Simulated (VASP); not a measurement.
# BePd (Pm-3m) in VASP: a series of runs

The runs below take BePd through single point, relaxation of cell and atoms, with r2SCAN.

Program: VASP 6.6.1. These are calculated values, not measurements. Logs are shortened: lines on timing, memory, paths and dates and some standing lists are left out, and cuts for length are marked.

## 1. The cell of the first run

Symmetry: Pm-3m, No. 221, cubic system. Conventional cell: a = 2.813 Å, b = 2.813 Å, c = 2.813 Å, α = 90.00°, β = 90.00°, γ = 90.00°. Within 3.2 Å of Be (site symmetry m-3m) lie 8 Pd at 2.44 Å and 6 Be at 2.81 Å. Pd (site symmetry m-3m) has 8 Be at 2.44 Å and 6 Pd at 2.81 Å within 3.2 Å.

## 2. Single point, r2SCAN

Input file POSCAR:

```
BePd
1.0
    2.8130000000      0.0000000000      0.0000000000
    0.0000000000      2.8130000000      0.0000000000
    0.0000000000      0.0000000000      2.8130000000
Be Pd
1 1
Direct
    0.0000000000      0.0000000000      0.0000000000
    0.5000000000      0.5000000000      0.5000000000
```

Input file INCAR.step1:

```
PREC = Accurate ; ENCUT = 520
ISMEAR = 0 ; SIGMA = 0.1
LREAL = False ; LASPH = True
NELM = 100 ; NBANDS = 13
GGA = PE ; ALGO = Normal
EDIFF = 1E-4 ; LWAVE = True
LCHARG = False
```

Input file INCAR.step2:

```
PREC = Accurate ; ENCUT = 520
EDIFF = 1E-7 ; ISMEAR = 0
SIGMA = 0.1 ; LREAL = False
LASPH = True ; NELM = 100
ALGO = Normal ; ISIF = 2
LWAVE = False ; LCHARG = True
METAGGA = R2SCAN ; LMIXTAU = True
LELF = True ; LVHAR = True
NBANDS = 13 ; ISTART = 1
```

Input file KPOINTS:

```
regular mesh
0
Gamma
  12 12 12
```

Potentials or basis: VASP PAW PBE potentials, release 64 (Be, Pd).

On the command line:

```console
$ cat potpaw_PBE.64/Be/POTCAR potpaw_PBE.64/Pd/POTCAR > POTCAR
$ cp INCAR.step1 INCAR
$ mpirun -np 1 vasp_std > vasp.out
$ cp INCAR.step2 INCAR
$ mpirun -np 1 vasp_std > vasp.out
```

OUTCAR:

```text
PREC = Accurate
   ENCUT = 520
   EDIFF = 1E-7
   ISMEAR = 0
   LREAL = False
   LASPH = True
   NELM = 100
   ISIF = 2
   METAGGA = R2SCAN
   ISTART = 1

 ion  position               nearest neighbor table
   1  0.000  0.000  0.000-   2 2.44   2 2.44   2 2.44   2 2.44   2 2.44   2 2.44   2 2.44   2 2.44

   2  0.500  0.500  0.500-   1 2.44   1 2.44   1 2.44   1 2.44   1 2.44   1 2.44   1 2.44   1 2.44

  LATTYP: Found a simple cubic cell.
 ALAT       =     2.8130000000

  Lattice vectors:

 A1 = (   2.8130000000,   0.0000000000,   0.0000000000)
 A2 = (   0.0000000000,   2.8130000000,   0.0000000000)
 A3 = (   0.0000000000,   0.0000000000,   2.8130000000)

Analysis of symmetry for initial positions (statically):
=====================================================================
 Subroutine PRICEL returns:
 Original cell was already a primitive cell.

 Routine SETGRP: Setting up the symmetry group for a
 simple cubic supercell.

 Subroutine GETGRP returns: Found 48 space group operations
 (whereof 48 operations were pure point group operations)
 out of a pool of 48 trial point group operations.

The static configuration has the point symmetry O_h .

Analysis of symmetry for dynamics (positions and initial velocities):
=====================================================================
 Subroutine PRICEL returns:
 Original cell was already a primitive cell.

 Routine SETGRP: Setting up the symmetry group for a
 simple cubic supercell.

 Subroutine GETGRP returns: Found 48 space group operations
 (whereof 48 operations were pure point group operations)
 out of a pool of 48 trial point group operations.

The dynamic configuration has the point symmetry O_h .

 Subroutine INISYM returns: Found 48 space group operations
 (whereof 48 operations are pure point group operations),
 and found     1 'primitive' translations

----------------------------------------------------------------------------------------

                                     Primitive cell

  volume of cell :      22.2592

  direct lattice vectors                    reciprocal lattice vectors
     2.813000000  0.000000000  0.000000000     0.355492357  0.000000000  0.000000000
     0.000000000  2.813000000  0.000000000     0.000000000  0.355492357  0.000000000
     0.000000000  0.000000000  2.813000000     0.000000000  0.000000000  0.355492357

  length of vectors
     2.813000000  2.813000000  2.813000000     0.355492357  0.355492357  0.355492357

  position of ions in fractional coordinates (direct lattice)
     0.000000000  0.000000000  0.000000000
     0.500000000  0.500000000  0.500000000

  ion indices of the primitive-cell ions
   primitive index   ion index
                 1           1
                 2           2

----------------------------------------------------------------------------------------

 KPOINTS: regular mesh

Automatic generation of k-mesh.
 Grid dimensions read from file:
 generate k-points for:   12   12   12

 Generating k-lattice:

  Cartesian coordinates                     Fractional coordinates (reciprocal lattice)
     0.029624363  0.000000000  0.000000000     0.083333333  0.000000000  0.000000000
     0.000000000  0.029624363  0.000000000     0.000000000  0.083333333  0.000000000
     0.000000000  0.000000000  0.029624363     0.000000000  0.000000000  0.083333333

  Length of vectors
     0.029624363  0.029624363  0.029624363

  Shift w.r.t. Gamma in fractional coordinates (k-lattice)
     0.000000000  0.000000000  0.000000000

 Subroutine IBZKPT returns following result:
 ===========================================

 Found     84 irreducible k-points:

 Following reciprocal coordinates:
            Coordinates               Weight
  0.000000  0.000000  0.000000      1.000000
  0.083333  0.000000  0.000000      6.000000
  0.166667  0.000000  0.000000      6.000000
  0.250000  0.000000  0.000000      6.000000
  0.333333  0.000000  0.000000      6.000000
  0.416667  0.000000  0.000000      6.000000
[... 16 lines left out ...]
  0.333333  0.333333  0.000000     12.000000
  0.416667  0.333333  0.000000     24.000000
 [... further k-points ...]
   k-points           NKPTS =     84   k-points in BZ     NKDIM =     84   number of bands    NBANDS=     13
   number of dos      NEDOS =    301   number of ions     NIONS =      2
   total plane-waves  NPLWV =  13824
   dimension x,y,z NGX =    24 NGY =   24 NGZ =   24
   dimension x,y,z NGXF=    48 NGYF=   48 NGZF=   48
   ions per type =               1   1
   NGX,Y,Z   is equivalent  to a cutoff of  14.18, 14.18, 14.18 a.u.
   NGXF,Y,Z  is equivalent  to a cutoff of  28.37, 28.37, 28.37 a.u.
 SYSTEM =  unknown system
   PREC   = accura    normal or accurate (medium, high low for compatibility)
   ISTART =      1    job   : 0-new  1-cont  2-samecut
   ICHARG =      0    charge: 1-file 2-atom 10-const
   ISPIN  =      1    spin polarized calculation?
   LNONCOLLINEAR =      F non collinear calculations
   LSORBIT =      F    spin-orbit coupling
   LASPH  =      T    aspherical Exc in radial PAW
   ENCUT  =  520.0 eV  38.22 Ry    6.18 a.u.   5.23  5.23  5.23*2*pi/ulx,y,z
   NELM   =    100;   NELMIN=  2; NELMDL=  0     # of ELM steps
   EDIFF  = 0.1E-06   stopping-criterion for ELM
   LREAL  =      F    real-space projection
   EDIFFG = 0.1E-05   stopping-criterion for IOM
   NSW    =      0    number of steps for IOM
   IBRION =     -1    ionic relax: 0-MD 1-quasi-New 2-CG
   NFREE  =      0    steps in history (QN), initial steepest desc. (CG)
   ISIF   =      2    stress and relaxation
   ISYM   =      2    0-nonsym 1-usesym 2-fastsym
   POTIM  = 0.5000    time-step for ionic-motion
   TEBEG  =    0.0;   TEEND  =   0.0 temperature during run
   PSTRESS=    0.0 pullay stress
   NELECT =      12.0000    total number of electrons
   NUPDOWN=      -1.0000    fix difference up-down
   EMIN   =  10.00;   EMAX   =-10.00  energy-range for DOS
   EFERMI =   0.00;   METHOD = LEGACY
   ISMEAR =     0;   SIGMA  =   0.10  broadening in eV -4-tet -1-fermi 0-gaus
   EFERMI_NEDOS =   21; number of points for ismear=-14 and -15
   IALGO  =     38    algorithm
   IMIX   =      4    mixing-type and parameters
     AMIX     =   0.40;   BMIX     =  1.00
     AMIX_MAG =   1.60;   BMIX_MAG =  1.00
  volume/ion in A,a.u.               =      11.13        75.11
  Fermi-wavevector in a.u.,A,eV,Ry     =   1.332393  2.517857 24.154012  1.775270
  Thomas-Fermi vector in A             =   2.461331
   LORBIT       =      0    0 simple, 1 ext, 2 COOP (PROOUT), +10 PAW based schemes
   METAGGA = R2SCAN    functional components
   LHFCALC =     F    Hartree Fock is set to
   AEXX    =    0.0000 exact exchange contribution
   IVDW    =     0    specifies the selected vdW correction
   LEPSILON=     F    determine dielectric tensor
   LRPA    =     F    only Hartree local field effects (RPA)
 non-spin polarized calculation
 Gauss-broadening in eV      SIGMA  =   0.10
  energy-cutoff  :      520.00
  volume of cell :       22.26
 maximum number of plane-waves:       624
 NGX is ok and might be reduce to    24
   NGX = 11   NGY = 11   NGZ = 11

 number of electron      12.0000003 magnetization

 Free energy of the ion-electron system (eV)
  ---------------------------------------------------
  ext. energy  EPLUGINS =         0.00000000
  ---------------------------------------------------
  free energy    TOTEN  =       -28.45831678 eV

  energy without entropy =      -28.45327244  energy(sigma->0) =      -28.45579461

 E-fermi :   9.8473     XC(G=0): -13.4544

 val. band max:        9.8259131743   @ k =   0.4167   0.4167   0.0833
 cond. band min:       9.8615794280   @ k =   0.5000   0.5000   0.1667
 fundamental gap:      0.0356662536
 Fermi energy:         9.8472811267

 k-point     1 :       0.0000    0.0000    0.0000
  band No.  band energies     occupation
      1      -0.4211      2.00000
      2       4.0022      2.00000
      3       4.0022      2.00000
      4       7.3624      2.00000
      5       7.3624      2.00000
      6       7.3624      2.00000
      7      15.7146      0.00000
      8      15.7146      0.00000
      9      15.7146      0.00000
     10      24.5989      0.00000
     11      24.5989      0.00000
     12      27.8284      0.00000
     13      30.8208      0.00000

 k-point     2 :       0.0833    0.0000    0.0000
  band No.  band energies     occupation
      1      -0.2794      2.00000
      2       4.0351      2.00000
      3       4.0729      2.00000
      4       7.2268      2.00000
      5       7.2268      2.00000
      6       7.3722      2.00000
      7      15.1369      0.00000
      8      15.9809      0.00000
      9      15.9809      0.00000
     10      24.3769      0.00000
     11      25.1497      0.00000
     12      27.9434      0.00000
     13      30.8229      0.00000

 k-point     3 :       0.1667    0.0000    0.0000
  band No.  band energies     occupation
      1       0.1288      2.00000
      2       4.1267      2.00000
      3       4.2667      2.00000
      4       6.8849      2.00000
      5       6.8849      2.00000
      6       7.3992      2.00000
      7      13.8183      0.00000
      8      16.7153      0.00000
      9      16.7153      0.00000
     10      23.7937      0.00000
     11      26.0190      0.00000
     12      28.5466      0.00000
     13      30.8390      0.00000

 k-point     4 :       0.2500    0.0000    0.0000
  band No.  band energies     occupation
      1       0.7512      2.00000
      2       4.2556      2.00000
      3       4.5243      2.00000
      4       6.4697      2.00000
      5       6.4697      2.00000
      6       7.4363      2.00000
      7      12.3358      0.00000
      8      17.7818      0.00000
      9      17.7818      0.00000
     10      23.0455      0.00000
     11      26.3194      0.00000
     12      29.3288      0.00000
     13      30.0129      0.00000

 k-point     5 :       0.3333    0.0000    0.0000
  band No.  band energies     occupation
      1       1.4914      2.00000
      2       4.3891      2.00000
      3       4.7406      2.00000
      4       6.0989      2.00000
      5       6.0989      2.00000
      6       7.4737      2.00000
      7      11.0313      0.00000
      8      19.0362      0.00000
      9      19.0362      0.00000
     10      22.3437      0.00000
     11      26.3744      0.00000
     12      27.8609      0.00000
     13      27.8609      0.00000
[... 257 lines left out ...]
 k-point    22 :       0.5000    0.2500    0.0000
  band No.  band energies     occupation
      1       3.3481      2.00000
      2       3.7181      2.00000
      3       5.3608      2.00000
      4       6.0228      2.00000
      5       6.8703      2.00000
      6       7.1550      2.00000
      7       9.6765      1.98425
      8      17.4387      0.00000
      9      19.1013      0.00000
     10      20.2063      0.00000
     11      25.4389      0.00000
     12      28.0402      0.00000
     13      28.9241      0.00000

 k-point    23 :       0.3333    0.3333    0.0000
  band No.  band energies     occupation
      1       2.8086      2.00000
      2       4.1399      2.00000
      3       5.9490      2.00000
      4       6.2340      2.00000
      5       6.3532      2.00000
      6       6.5578      2.00000
      7      10.8878      0.00000
      8      15.7297      0.00000
      9      19.5654      0.00000
     10      19.7576      0.00000
     11      26.3150      0.00000
     12      28.3406      0.00000
     13      29.5021      0.00000

 k-point    24 :       0.4167    0.3333    0.0000
  band No.  band energies     occupation
      1       2.9263      2.00000
      2       4.2251      2.00000
      3       6.1081      2.00000
      4       6.2277      2.00000
      5       6.5565      2.00000
      6       6.9898      2.00000
      7      10.0314      0.00920
      8      16.1215      0.00000
      9      18.2021      0.00000
     10      19.8287      0.00000
     11      26.2187      0.00000
     12      27.8863      0.00000
     13      29.8317      0.00000

 [... further k-points ...]
[... 5 lines left out ...]
  --------------------------------------------------------------------------------------
  -------------------------------------------------------------------------------------
  Total        0.0702716      0.0702716      0.0702716      0.0000000     -0.0000000     -0.0000000
  in kB        5.0580306      5.0580306      5.0580306      0.0000000     -0.0000000     -0.0000000
  external PRESSURE =       5.0580306 kB  Pullay stress =       0.0000000 kB

 VOLUME and BASIS-vectors are now :
 -----------------------------------------------------------------------------
  energy-cutoff  :      520.00
  volume of cell :       22.26
      direct lattice vectors                 reciprocal lattice vectors
     2.813000000  0.000000000  0.000000000     0.355492357  0.000000000  0.000000000
     0.000000000  2.813000000  0.000000000     0.000000000  0.355492357  0.000000000
     0.000000000  0.000000000  2.813000000     0.000000000  0.000000000  0.355492357

 POSITION                                       TOTAL-FORCE (eV/Angst)
 -----------------------------------------------------------------------------------
      0.00000      0.00000      0.00000         0.000000      0.000000      0.000000
      1.40650      1.40650      1.40650         0.000000      0.000000      0.000000
 -----------------------------------------------------------------------------------
    total drift:                                0.000000     -0.000000     -0.000000

  FREE ENERGIE OF THE ION-ELECTRON SYSTEM (eV)
  ---------------------------------------------------
  free  energy   TOTEN  =       -28.4583167801 eV

  energy  without entropy=      -28.4532724437  energy(sigma->0) =      -28.45579461
```

Wall time 44 s (1 thread of Intel Xeon Platinum 8375C at 2.90GHz (Ice Lake), shared host); peak memory 0.16 GiB.

What came out:

```yaml
Free_energy: -28.4583 eV
Pressure: 0.5 GPa
Band_gap_on_the_k_mesh: zero (bands 6 and 7 overlap by 6.50 eV)
```

Caveat: the PAW data sets were made with another functional, which shifts forces and pressure a little.

## 3. Relaxation of cell and atoms, r2SCAN

POSCAR is that of step 2.

Input file INCAR.step1:

```
PREC = Accurate
ENCUT = 600
ISMEAR = 0
SIGMA = 0.1
LREAL = False
LASPH = True
NELM = 80
GGA = PE
ALGO = Normal
EDIFF = 1E-4
LWAVE = True
LCHARG = False
```

Input file INCAR.step2:

```
PREC = Accurate
ENCUT = 600
EDIFF = 1E-6
ISMEAR = 0
SIGMA = 0.1
LREAL = False
LASPH = True
NELM = 80
ALGO = Normal
ISIF = 3
LWAVE = False
LCHARG = False
METAGGA = R2SCAN
LMIXTAU = True
IBRION = 2
NSW = 90
EDIFFG = -0.02
ISTART = 1
```

Input file KPOINTS:

```
Automatic mesh
0
Gamma
  12 12 12
```

Potentials or basis: VASP PAW PBE potentials, release 64 (Be, Pd).

On the command line:

```console
$ cat potpaw_PBE.64/Be/POTCAR potpaw_PBE.64/Pd/POTCAR > POTCAR
$ cp INCAR.step1 INCAR
$ mpirun -np 1 vasp_std > vasp.out
$ cp INCAR.step2 INCAR
$ mpirun -np 1 vasp_std > vasp.out
```

Run time: 72 s. Hardware: 1 thread of Intel Xeon Platinum 8375C at 2.90GHz (Ice Lake), shared host; peak memory 0.17 GiB.

Results (log left out):

```yaml
Free_energy: -28.4576 eV
Relaxed_volume: 11.16 Å³/atom
Relaxed_cell: a = 2.815 Å, b = 2.815 Å, c = 2.815 Å, α = 90.00°, β = 90.00°, γ = 90.00°
Space_group_after_relaxing_to_0.1_Å: Pm-3m (No. 221)
Energy_gained_by_relaxing: 0.0 meV/atom
Ionic_steps: 3
Pressure_after_relaxing: 0.0 GPa
Band_gap_on_the_k_mesh: zero (bands 6 and 7 overlap by 6.49 eV)
```

Final structure:
```
Be Pd
1.0
     2.81543    0.00000    0.00000
     0.00000    2.81543    0.00000
     0.00000    0.00000    2.81543
Be Pd
1 1
Cartesian
  0.0000 0.0000 0.0000
  1.4077 1.4077 1.4077
```

Levels at points of the mesh, in eV from the Fermi level:
| k point | band 2 | band 3 | band 4 | band 5 | band 6 | band 7 | band 8 | band 9 | band 10 |
| --- | --- | --- | --- | --- | --- | --- | --- | --- | --- |
| (0.00, 0.00, 0.00) | -5.82 | -5.82 | -2.48 | -2.48 | -2.48 | 5.86 | 5.86 | 5.86 | 14.73 |
| (0.50, 0.00, 0.00) | -5.30 | -5.06 | -4.07 | -4.07 | -2.33 | -0.02 | 11.04 | 11.04 | 11.83 |
| (0.50, 0.50, 0.00) | -5.06 | -3.53 | -3.53 | -1.96 | -1.96 | -1.37 | 5.78 | 6.28 | 9.62 |
| (0.50, 0.50, 0.50) | -6.73 | -6.73 | -1.30 | -1.30 | 5.11 | 5.91 | 5.91 | 5.91 | 7.06 |

Caveat: the PAW data sets were made with another functional, which shifts forces and pressure a little.
